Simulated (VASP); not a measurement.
# KPt (P-6m2) in VASP: settings compared

The runs below take KPt through relaxation of the atoms, single point, with revPBE+U, RPBE+D3(BJ)+U, PBE+D3+U, revTPSS+D3(BJ).

All numbers are computed with VASP 6.6.1; they aren't measurements. Logs are shortened: lines on timing, memory, paths and dates and some standing lists are left out, and cuts for length are marked.

## (1) The structure

It takes space group P-6m2 (No. 187, hexagonal). Conventional cell: a = 3.001 Å, b = 3.001 Å, c = 5.346 Å, α = 90.00°, β = 90.00°, γ = 120.00°. Pt (site symmetry -6m2) has 6 Pt at 3.00 Å and 6 K at 3.19 Å as nearest neighbours. K (site symmetry -6m2) is surrounded by 6 K at 3.00 Å and 6 Pt at 3.19 Å.

The cell comes from a database or a generator and needn't be the stable form of this composition.

## (2) Relaxation of the atoms, revPBE+U (atoms moved at random, drawn with an rms of 0.1 Å)

Input file run.py:

```python
from ase.calculators.vasp import Vasp
from ase.io import read
from ase.optimize import BFGSLineSearch

atoms = read('KPt.cif', primitive_cell=True, subtrans_included=False)
calc = Vasp(
    directory='calc',
    xc='revpbe',
    pp='PBE',
    setups='minimal',
    prec='Accurate',
    encut=500,
    ediff=1e-06,
    ismear=-1,
    sigma=0.02,
    lreal=False,
    lasph=True,
    nelm=80,
    algo='Normal',
    isif=2,
    lwave=False,
    lcharg=False,
    lmaxmix=4,
    ldautype=1,
    ldauprint=1,
    ldau_luj={'Pt': {'L': 2, 'U': 3, 'J': 1.0}},
    kpts=[10, 10, 5],
    gamma=True,
)
atoms.calc = calc
opt = BFGSLineSearch(atoms, trajectory='relax.traj')
converged = opt.run(fmax=0.02, steps=40)
print('converged:', converged)

print('energy (eV):', atoms.get_potential_energy())
print('free energy (eV):', atoms.get_potential_energy(force_consistent=True))
print('forces (eV/A):')
print(atoms.get_forces())
print('stress (eV/A^3, Voigt):', atoms.get_stress())
print('Fermi level (eV):', calc.get_fermi_level())
print('cell (A, degrees):', atoms.cell.cellpar())
print('volume (A^3):', atoms.get_volume())
print('scaled positions:')
print(atoms.get_scaled_positions())
```

Input file KPt.cif:

```cif
data_KPt
_cell_length_a 3.00084728
_cell_length_b 3.00084728
_cell_length_c 5.34557800
_cell_angle_alpha 90.00000000
_cell_angle_beta 90.00000000
_cell_angle_gamma 120.00000000
_space_group_name_H-M_alt 'P1'
_space_group_name_Hall 'P 1'
_space_group_IT_number 1
loop_
_space_group_symop_operation_xyz
'x,y,z'
loop_
_atom_site_label
_atom_site_type_symbol
_atom_site_symmetry_multiplicity
_atom_site_Wyckoff_symbol
_atom_site_fract_x
_atom_site_fract_y
_atom_site_fract_z
_atom_site_occupancy
Pt1 Pt 1 a 0.6618110000 0.3505570000 0.0080720000 1
K1 K 1 a 0.9695720000 0.9840470000 0.4852100000 1
```

Potentials or basis: VASP PAW PBE potentials, release 64 (Pt, K_pv).

The run is started by

```console
> python run.py
```

The log of the run:

```text
Step[ FC]     Time          Energy          fmax
BFGSLineSearch:    0[  0] --:--:--       -4.239958       0.5225
BFGSLineSearch:    1[  1] --:--:--       -4.271190       0.0864
BFGSLineSearch:    2[  2] --:--:--       -4.272260       0.0360
BFGSLineSearch:    3[  4] --:--:--       -4.272896       0.0536
BFGSLineSearch:    4[  6] --:--:--       -4.273506       0.0021
converged: True
energy (eV): -4.27188259
free energy (eV): -4.27350576
forces (eV/A):
[[-0.00212172  0.00023143 -0.00023304]
 [ 0.00212172 -0.00023143  0.00023304]]
stress (eV/A^3, Voigt): [-2.39226684e-02 -2.38952918e-02 -1.75164946e-02 -3.24558475e-08
 -3.75152148e-07  1.28012765e-04]
Fermi level (eV): 3.48983925
cell (A, degrees): [  3.00084728   3.00084728   5.345578    90.          90.
 120.        ]
volume (A^3): 41.68819485702745
scaled positions:
[[6.49694135e-01 3.33878510e-01 9.96646039e-01]
 [9.81688865e-01 7.25490472e-04 4.96635961e-01]]
```

OUTCAR:

```text
ENCUT = 500.000000
   EDIFF = 1.00e-06
   GGA = RE
   PREC = Accurate
   ISIF = 2
   ISMEAR = -1
   NELM = 80
   LASPH = .TRUE.
   LREAL = .FALSE.

 ion  position               nearest neighbor table
   1  0.650  0.334  0.997-   2 3.18   2 3.18   2 3.19   2 3.19   2 3.19   2 3.19   2 4.37   2 4.37
                             2 4.38   2 4.38   2 4.38   2 4.38
   2  0.982  0.001  0.497-   1 3.18   1 3.18   1 3.19   1 3.19   1 3.19   1 3.19   1 4.37   1 4.37
                             1 4.38   1 4.38   1 4.38   1 4.38

  LATTYP: Found a hexagonal cell.
 ALAT       =     3.0008472800
 C/A-ratio  =     1.7813562308

  Lattice vectors:

 A1 = (   3.0008472800,   0.0000000000,   0.0000000000)
 A2 = (  -1.5004236400,   2.5988099774,   0.0000000000)
 A3 = (   0.0000000000,   0.0000000000,   5.3455780000)

Analysis of symmetry for initial positions (statically):
=====================================================================
 Subroutine PRICEL returns:
 Original cell was already a primitive cell.

 Routine SETGRP: Setting up the symmetry group for a
 hexagonal supercell.

 Subroutine GETGRP returns: Found  1 space group operations
 (whereof  1 operations were pure point group operations)
 out of a pool of 24 trial point group operations.

The static configuration has the point symmetry C_1 .

Analysis of symmetry for dynamics (positions and initial velocities):
=====================================================================
 Subroutine PRICEL returns:
 Original cell was already a primitive cell.

 Routine SETGRP: Setting up the symmetry group for a
 hexagonal supercell.

 Subroutine GETGRP returns: Found  1 space group operations
 (whereof  1 operations were pure point group operations)
 out of a pool of 24 trial point group operations.

[... 190 lines left out ...]
  ext. energy  EPLUGINS =         0.00000000
  ---------------------------------------------------
  free energy    TOTEN  =        -4.27350576 eV

  energy without entropy =       -4.27025943  energy(sigma->0) =       -4.27188259

 E-fermi :   3.4898     XC(G=0): -10.3971

 val. band max:        3.4849440192   @ k =  -0.3000   0.4000  -0.2000
 cond. band min:       3.5351587242   @ k =   0.3000   0.1000   0.4000
 fundamental gap:      0.0502147050
 Fermi energy:         3.4898392502

 k-point     1 :       0.0000    0.0000    0.0000
  band No.  band energies     occupation
      1     -11.9889      2.00000
      2     -11.2090      2.00000
      3     -11.2090      2.00000
      4      -2.5428      2.00000
      5       0.2354      2.00000
      6       1.0636      2.00000
      7       1.0637      2.00000
      8       2.3559      2.00000
      9       2.3573      2.00000
     10       5.4488      0.00000
     11       5.6667      0.00000
     12       9.4363      0.00000
[... 331 lines left out ...]
 k-point    24 :       0.1000    0.2000    0.0000
  band No.  band energies     occupation
      1     -12.4225      2.00000
      2     -11.7376      2.00000
      3     -11.5355      2.00000
      4      -0.7319      2.00000
      5       0.5602      2.00000
      6       0.9424      2.00000
      7       0.9870      2.00000
      8       1.9962      2.00000
      9       2.4267      2.00000
     10       5.9950      0.00000
     11       7.0313      0.00000
     12       8.2669      0.00000

 [... further k-points ...]

------------------------ aborting loop because EDIFF is reached ----------------------------------------

  FORCE on cell =-STRESS in cart. coord.  units (eV):
  Direction    XX          YY          ZZ          XY          YZ          ZX
  --------------------------------------------------------------------------------------
  -------------------------------------------------------------------------------------
  Total        0.9972924      0.9961511      0.7302307     -0.0053366      0.0000014      0.0000156
  in kB       38.3283400     38.2844779     28.0645181     -0.2050990      0.0000521      0.0006011
  external PRESSURE =      34.8924453 kB  Pullay stress =       0.0000000 kB

 VOLUME and BASIS-vectors are now :
 -----------------------------------------------------------------------------
  energy-cutoff  :      500.00
  volume of cell :       41.69
      direct lattice vectors                 reciprocal lattice vectors
     3.000847280  0.000000000  0.000000000     0.333239218  0.192395752  0.000000000
    -1.500423640  2.598809977  0.000000000     0.000000000  0.384791504  0.000000000
     0.000000000  0.000000000  5.345578000     0.000000000  0.000000000  0.187070509

 POSITION                                       TOTAL-FORCE (eV/Angst)
 -----------------------------------------------------------------------------------
      1.44867      0.86769      5.32765        -0.002122      0.000231     -0.000233
      2.94481      0.00189      2.65481         0.002122     -0.000231      0.000233
 -----------------------------------------------------------------------------------
    total drift:                               -0.000023     -0.000000     -0.000039

  FREE ENERGIE OF THE ION-ELECTRON SYSTEM (eV)
  ---------------------------------------------------
  free  energy   TOTEN  =        -4.2735057579 eV

  energy  without entropy=       -4.2702594287  energy(sigma->0) =       -4.27188259
```

INCAR:

```text
ENCUT = 500.000000
SIGMA = 0.020000
EDIFF = 1.00e-06
ALGO = Normal
GGA = RE
PREC = Accurate
ISIF = 2
ISMEAR = -1
LDAUPRINT = 1
LDAUTYPE = 1
LMAXMIX = 4
NELM = 80
LASPH = .TRUE.
LCHARG = .FALSE.
LWAVE = .FALSE.
LREAL = .FALSE.
LDAU = .TRUE.
LDAUL = 2 -1
LDAUU = 3.000 0.000
LDAUJ = 1.000 0.000
```

It took 4.1 min on 1 thread of Intel Xeon Platinum 8559C (Emerald Rapids), shared host; peak memory 0.28 GiB.

What came out:

```yaml
Free_energy: -4.2735 eV
Energy_gained_by_relaxing: 16.8 meV/atom
Ionic_steps: 5
Pressure_after_relaxing: 3.5 GPa
Band_gap_on_the_k_mesh: none (metal or under the smearing width)
```

Forces in eV/Å, atoms in the order of the input:
```
Pt  -0.002  0.000  0.000
K    0.002  0.000  0.000
```

The path:
| step | energy change (eV) | largest force (eV/Å) | pressure (GPa) |
| --- | --- | --- | --- |
| 1 | 0.0000 | 0.5225 | 3.93 |
| 2 | -0.0312 | 0.0864 | 3.51 |
| 3 | -0.0323 | 0.0360 | 3.49 |
| 4 | -0.0330 | 0.0536 | 3.49 |
| 5 | -0.0336 | 0.0021 | 3.49 |

Final structure:
```xyz
2
Lattice="3.0008 0.0000 0.0000 -1.5004 2.5988 0.0000 0.0000 0.0000 5.3456" Properties=species:S:1:pos:R:3 pbc="T T T"
Pt    1.4487    0.8677   -0.0179
K     1.4444    2.6007    2.6548
```

Eigenvalues of the final occupation matrices:
```csv
site,spin,trace,eigenvalues
site 1 d,1,4.16,0.80 0.80 0.81 0.88 0.88
site 1 d,2,4.16,0.80 0.80 0.81 0.88 0.88
```

Caveat: the PAW data sets were made with another functional, which shifts forces and pressure a little; U without spin polarisation on a metal has little footing; the U is typed as a test and isn't derived for this compound. Spin-orbit coupling is left out, which matters for the levels of Pt.

## (3) Single point, RPBE+D3(BJ)+U

Input file INCAR:

```
SYSTEM = KPt
  ALGO = Normal
  EDIFF = 1E-6
  ENCUT = 520
  GGA = RP
  ISIF = 2
  ISMEAR = 2
  IVDW = 12
  LASPH = .TRUE.
  LCHARG = .FALSE.
  LDAU = .TRUE.
  LDAUJ = 0 0
  LDAUL = 2 -1
  LDAUPRINT = 1
  LDAUTYPE = 2
  LDAUU = 5.3 0
  LMAXMIX = 4
  LREAL = .FALSE.
  LWAVE = .FALSE.
  NELM = 60
  PREC = Accurate
  SIGMA = 0.2
```

Input file KPOINTS:

```
k-points
0
G
  10 10 5
  0 0 0
```

Input file POSCAR:

```
KPt
1.0
    3.0008472788      0.0000000000      0.0000000000
   -1.5004236394      2.5988099763      0.0000000000
    0.0000000000      0.0000000000      5.3455780000
Pt K
1 1
Direct
    0.6666666667      0.3333333333      0.0000000000
    0.0000000000      0.0000000000      0.5000000000
```

Potentials or basis: VASP PAW PBE potentials, release 64 (Pt, K_sv).

The run is started by

```console
> cat potpaw_PBE.64/Pt/POTCAR potpaw_PBE.64/K_sv/POTCAR > POTCAR
> mpirun -np 1 vasp_std > vasp.out
```

It took 9.1 s on 1 thread of Intel Xeon Platinum 8559C (Emerald Rapids), shared host; peak memory 0.18 GiB.

It converged, with:

```yaml
Free_energy: -7.9803 eV
Pressure: -24.9 GPa
Band_gap_on_the_k_mesh: none (metal or under the smearing width)
Dispersion_energy_per_atom: -2.907 eV
```

Stress tensor (GPa, compression positive):
```
-22.00   0.00   0.00
  0.00 -22.00   0.00
  0.00   0.00 -30.70
```

Levels at points of the mesh, in eV from the Fermi level:
```
           k point  band 8  band 9  band 10  band 11  band 12  band 13
(0.00, 0.00, 0.00)   -2.67   -1.78    -1.78     2.08     2.20     5.64
(0.50, 0.00, 0.00)   -2.28   -0.25     1.07     2.13     2.65     4.01
```

Eigenvalues of the final occupation matrices:
| site | spin | trace | eigenvalues |
| --- | --- | --- | --- |
| site 1 d | 1 | 4.36 | 0.85 0.85 0.85 0.91 0.91 |
| site 1 d | 2 | 4.36 | 0.85 0.85 0.85 0.91 0.91 |

Caveat: the PAW data sets were made with another functional, which shifts forces and pressure a little; U without spin polarisation on a metal has little footing; pairwise dispersion overbinds metals, which lowers pressure and volume; the U is typed as a test and isn't derived for this compound.

## (4) Relaxation of the atoms, PBE+D3+U (atoms moved at random, drawn with an rms of 0.02 Å)

Input file INCAR:

```
SYSTEM = KPt
PREC = Accurate
ENCUT = 520
EDIFF = 1E-6
ISMEAR = 1
SIGMA = 0.2
LREAL = .False.
LASPH = .True.
NELM = 60
ALGO = Normal
ISIF = 2
LWAVE = .False.
LCHARG = .False.
LMAXMIX = 4
LDAU = .True.
LDAUTYPE = 2
LDAUL = 2 -1
LDAUU = 7 0
LDAUJ = 0.5 0
LDAUPRINT = 1
GGA = PE
IVDW = 11
IBRION = 2
NSW = 60
EDIFFG = -0.005
```

Input file KPOINTS:

```
Automatic mesh
0
Gamma
  10 10 5
  0 0 0
```

Input file POSCAR:

```
KPt
1.0
    3.0008472788      0.0000000000      0.0000000000
   -1.5004236394      2.5988099763      0.0000000000
    0.0000000000      0.0000000000      5.3455780000
Pt K
1 1
Cartesian
    1.4969381553      0.8647981994      0.0300314572
    0.0074406008      0.0051534402      2.6980040914
```

The run is started by

```console
> cat potpaw_PBE.64/Pt/POTCAR potpaw_PBE.64/K_sv/POTCAR > POTCAR
> mpirun -np 1 vasp_std > vasp.out
```

Run time: 69 s. Hardware: 1 thread of Intel Xeon Platinum 8559C (Emerald Rapids), shared host; peak memory 0.29 GiB.

It converged, with:

```
Free energy                  : -3.1141 eV
Energy gained by relaxing    : 0.0 meV/atom
Ionic steps                  : 3
Pressure after relaxing      : -3.5 GPa
Largest force after relaxing : 0.005 eV/Å
Band gap on the k mesh       : none (metal or under the smearing width)
Dispersion energy per atom   : -0.353 eV
```

Forces on the atoms (eV/Å):
```
Pt   0.004  0.002 -0.001
K   -0.004 -0.002  0.001
```

Stress tensor (GPa, compression positive):
```
-0.57  0.02  0.00
 0.02 -0.60  0.00
 0.00  0.00 -9.22
```

Final structure:
```xyz
2
Lattice="3.0008 0.0000 0.0000 -1.5004 2.5988 0.0000 0.0000 0.0000 5.3456" Properties=species:S:1:pos:R:3 pbc="T T T"
Pt    1.4978    0.8653    0.0277
K     0.0066    0.0046    2.7004
```

Levels at points of the mesh, in eV from the Fermi level:
| k point | band 6 | band 7 | band 8 | band 9 | band 10 | band 11 | band 12 | band 13 |
| --- | --- | --- | --- | --- | --- | --- | --- | --- |
| (0.00, 0.00, 0.00) | -3.77 | -2.85 | -2.85 | -2.00 | -1.99 | 1.92 | 2.32 | 5.61 |
| (0.50, 0.00, 0.00) | -4.09 | -2.60 | -2.48 | -0.42 | 1.10 | 2.12 | 2.69 | 4.07 |
| (0.00, 0.50, 0.00) | -4.10 | -2.61 | -2.48 | -0.42 | 1.11 | 2.15 | 2.69 | 4.07 |
| (0.50, 0.50, 0.00) | -4.10 | -2.61 | -2.48 | -0.42 | 1.11 | 2.15 | 2.69 | 4.07 |

Eigenvalues of the final occupation matrices:
| site | spin | trace | eigenvalues |
| --- | --- | --- | --- |
| site 1 d | 1 | 4.45 | 0.86 0.87 0.87 0.92 0.92 |
| site 1 d | 2 | 4.45 | 0.86 0.87 0.87 0.92 0.92 |

Caveat: U without spin polarisation on a metal has little footing; pairwise dispersion overbinds metals, which lowers pressure and volume; the U is typed as a test and isn't derived for this compound.

## (5) Single point, revTPSS+D3(BJ)

Input file run.py:

```python
from ase import Atoms
from ase.calculators.vasp import Vasp
from ase.dft.bandgap import bandgap

atoms = Atoms(
    ['Pt', 'K'],
    cell=[[3.0008472788, 0.0, 0.0], [-1.5004236394, 2.5988099763, 0.0], [0.0, 0.0, 5.345578]],
    scaled_positions=[[0.6666666667, 0.3333333333, 0.0], [0.0, 0.0, 0.5]],
    pbc=True,
)
calc = Vasp(
    directory='calc',
    xc='revtpss',
    pp='PBE',
    setups='recommended',
    prec='Accurate',
    encut=520,
    ediff=1e-06,
    ismear=0,
    sigma=0.05,
    lreal=False,
    lasph=True,
    nelm=60,
    algo='Normal',
    isif=2,
    lwave=False,
    lcharg=False,
    lmixtau=True,
    ivdw=12,
    vdw_s6=1.0,
    vdw_s8=1.4023,
    vdw_a1=0.4426,
    vdw_a2=4.4723,
    kpts=[10, 10, 5],
    gamma=True,
    nbands=16,
)
atoms.calc = calc

print('energy (eV):', atoms.get_potential_energy())
print('free energy (eV):', atoms.get_potential_energy(force_consistent=True))
print('forces (eV/A):')
print(atoms.get_forces())
print('stress (eV/A^3, Voigt):', atoms.get_stress())
print('Fermi level (eV):', calc.get_fermi_level())
gap, top, bottom = bandgap(calc)
print('band gap (eV):', gap, 'from (spin, k, band)', top, 'to', bottom)
```

The run is started by

```console
> python run.py
```

Wall time 79 s (1 thread of Intel Xeon Platinum 8559C (Emerald Rapids), shared host); peak memory 0.19 GiB.

The run converged. Its results:

```
Free energy                : 32.5795 eV
Pressure                   : -7.7 GPa
Band gap on the k mesh     : none (metal or under the smearing width)
Dispersion energy per atom : -0.593 eV
```

Stress tensor (GPa, compression positive):
```
-8.56  0.00  0.00
 0.00 -8.56  0.00
 0.00  0.00 -5.85
```

Levels at points of the mesh, in eV from the Fermi level:
| k point | band 8 | band 9 | band 10 | band 11 | band 12 | band 13 |
| --- | --- | --- | --- | --- | --- | --- |
| (0.00, 0.00, 0.00) | -2.35 | -1.02 | -1.02 | 1.64 | 2.10 | 6.01 |
| (0.50, 0.00, 0.00) | -1.54 | 0.07 | 0.50 | 1.95 | 2.49 | 3.69 |

Caveat: the PAW data sets were made with another functional, which shifts forces and pressure a little; pairwise dispersion overbinds metals, which lowers pressure and volume. The run has no spin-orbit coupling, so splittings on Pt are missing.

## (6) The reference run

An earlier run on the cell as given: functional PBE; potentials or basis VASP PAW PBE potentials, release 64 (Pt, K_sv); cutoff 520 eV; k mesh 10 × 10 × 5; occupations fermi-dirac, width 0.05 eV; no spin polarisation.

* Pressure: 0.5 GPa
* Band gap on the k mesh: none (metal or under the smearing width)

## (7) The runs side by side

| task | level | potentials or basis | U | cell | cutoff (eV) | smearing | LDAUTYPE | hund's J | optimiser | other keys | gap on the mesh (eV) | pressure (GPa) |
| --- | --- | --- | --- | --- | --- | --- | --- | --- | --- | --- | --- | --- |
| relaxation of the atoms | revPBE+U | VASP PAW PBE potentials, release 64 (Pt, K_pv) | Pt d U = 3 eV, J = 1.0 eV | atoms relaxed from: atoms moved at random, drawn with an rms of 0.1 Å | 500 | fermi-dirac 0.02 eV | 1 | 1 | BFGSLineSearch | - | none | 3.5 |
| single point | RPBE+D3(BJ)+U | VASP PAW PBE potentials, release 64 (Pt, K_sv) | Pt d U = 5.3 eV | as given | 520 | methfessel-paxton 2 0.2 eV | - | - | - | ISMEAR = 2; SIGMA = 0.2 | none | -24.9 |
| relaxation of the atoms | PBE+D3+U | VASP PAW PBE potentials, release 64 (Pt, K_sv) | Pt d U = 7 eV, J = 0.5 eV | atoms relaxed from: atoms moved at random, drawn with an rms of 0.02 Å | 520 | methfessel-paxton 0.2 eV | 2 | 0.5 | - | - | none | -3.5 |
| single point | revTPSS+D3(BJ) | VASP PAW PBE potentials, release 64 (Pt, K_sv) | - | as given | 520 | gaussian 0.05 eV | - | - | - | - | none | -7.7 |
| single point | PBE | VASP PAW PBE potentials, release 64 (Pt, K_sv) | - | as given | 520 | fermi-dirac 0.05 eV | - | - | - | - | none | 0.5 |

Alike in all rows: no spin polarisation; k mesh 10 × 10 × 5.

Caveats: the PAW data sets were made with another functional, which shifts forces and pressure a little (some runs); U without spin polarisation on a metal has little footing (some runs); the U is typed as a test and isn't derived for this compound (some runs); pairwise dispersion overbinds metals, which lowers pressure and volume (some runs).

Absolute energies hang on the potentials; compare differences alone.
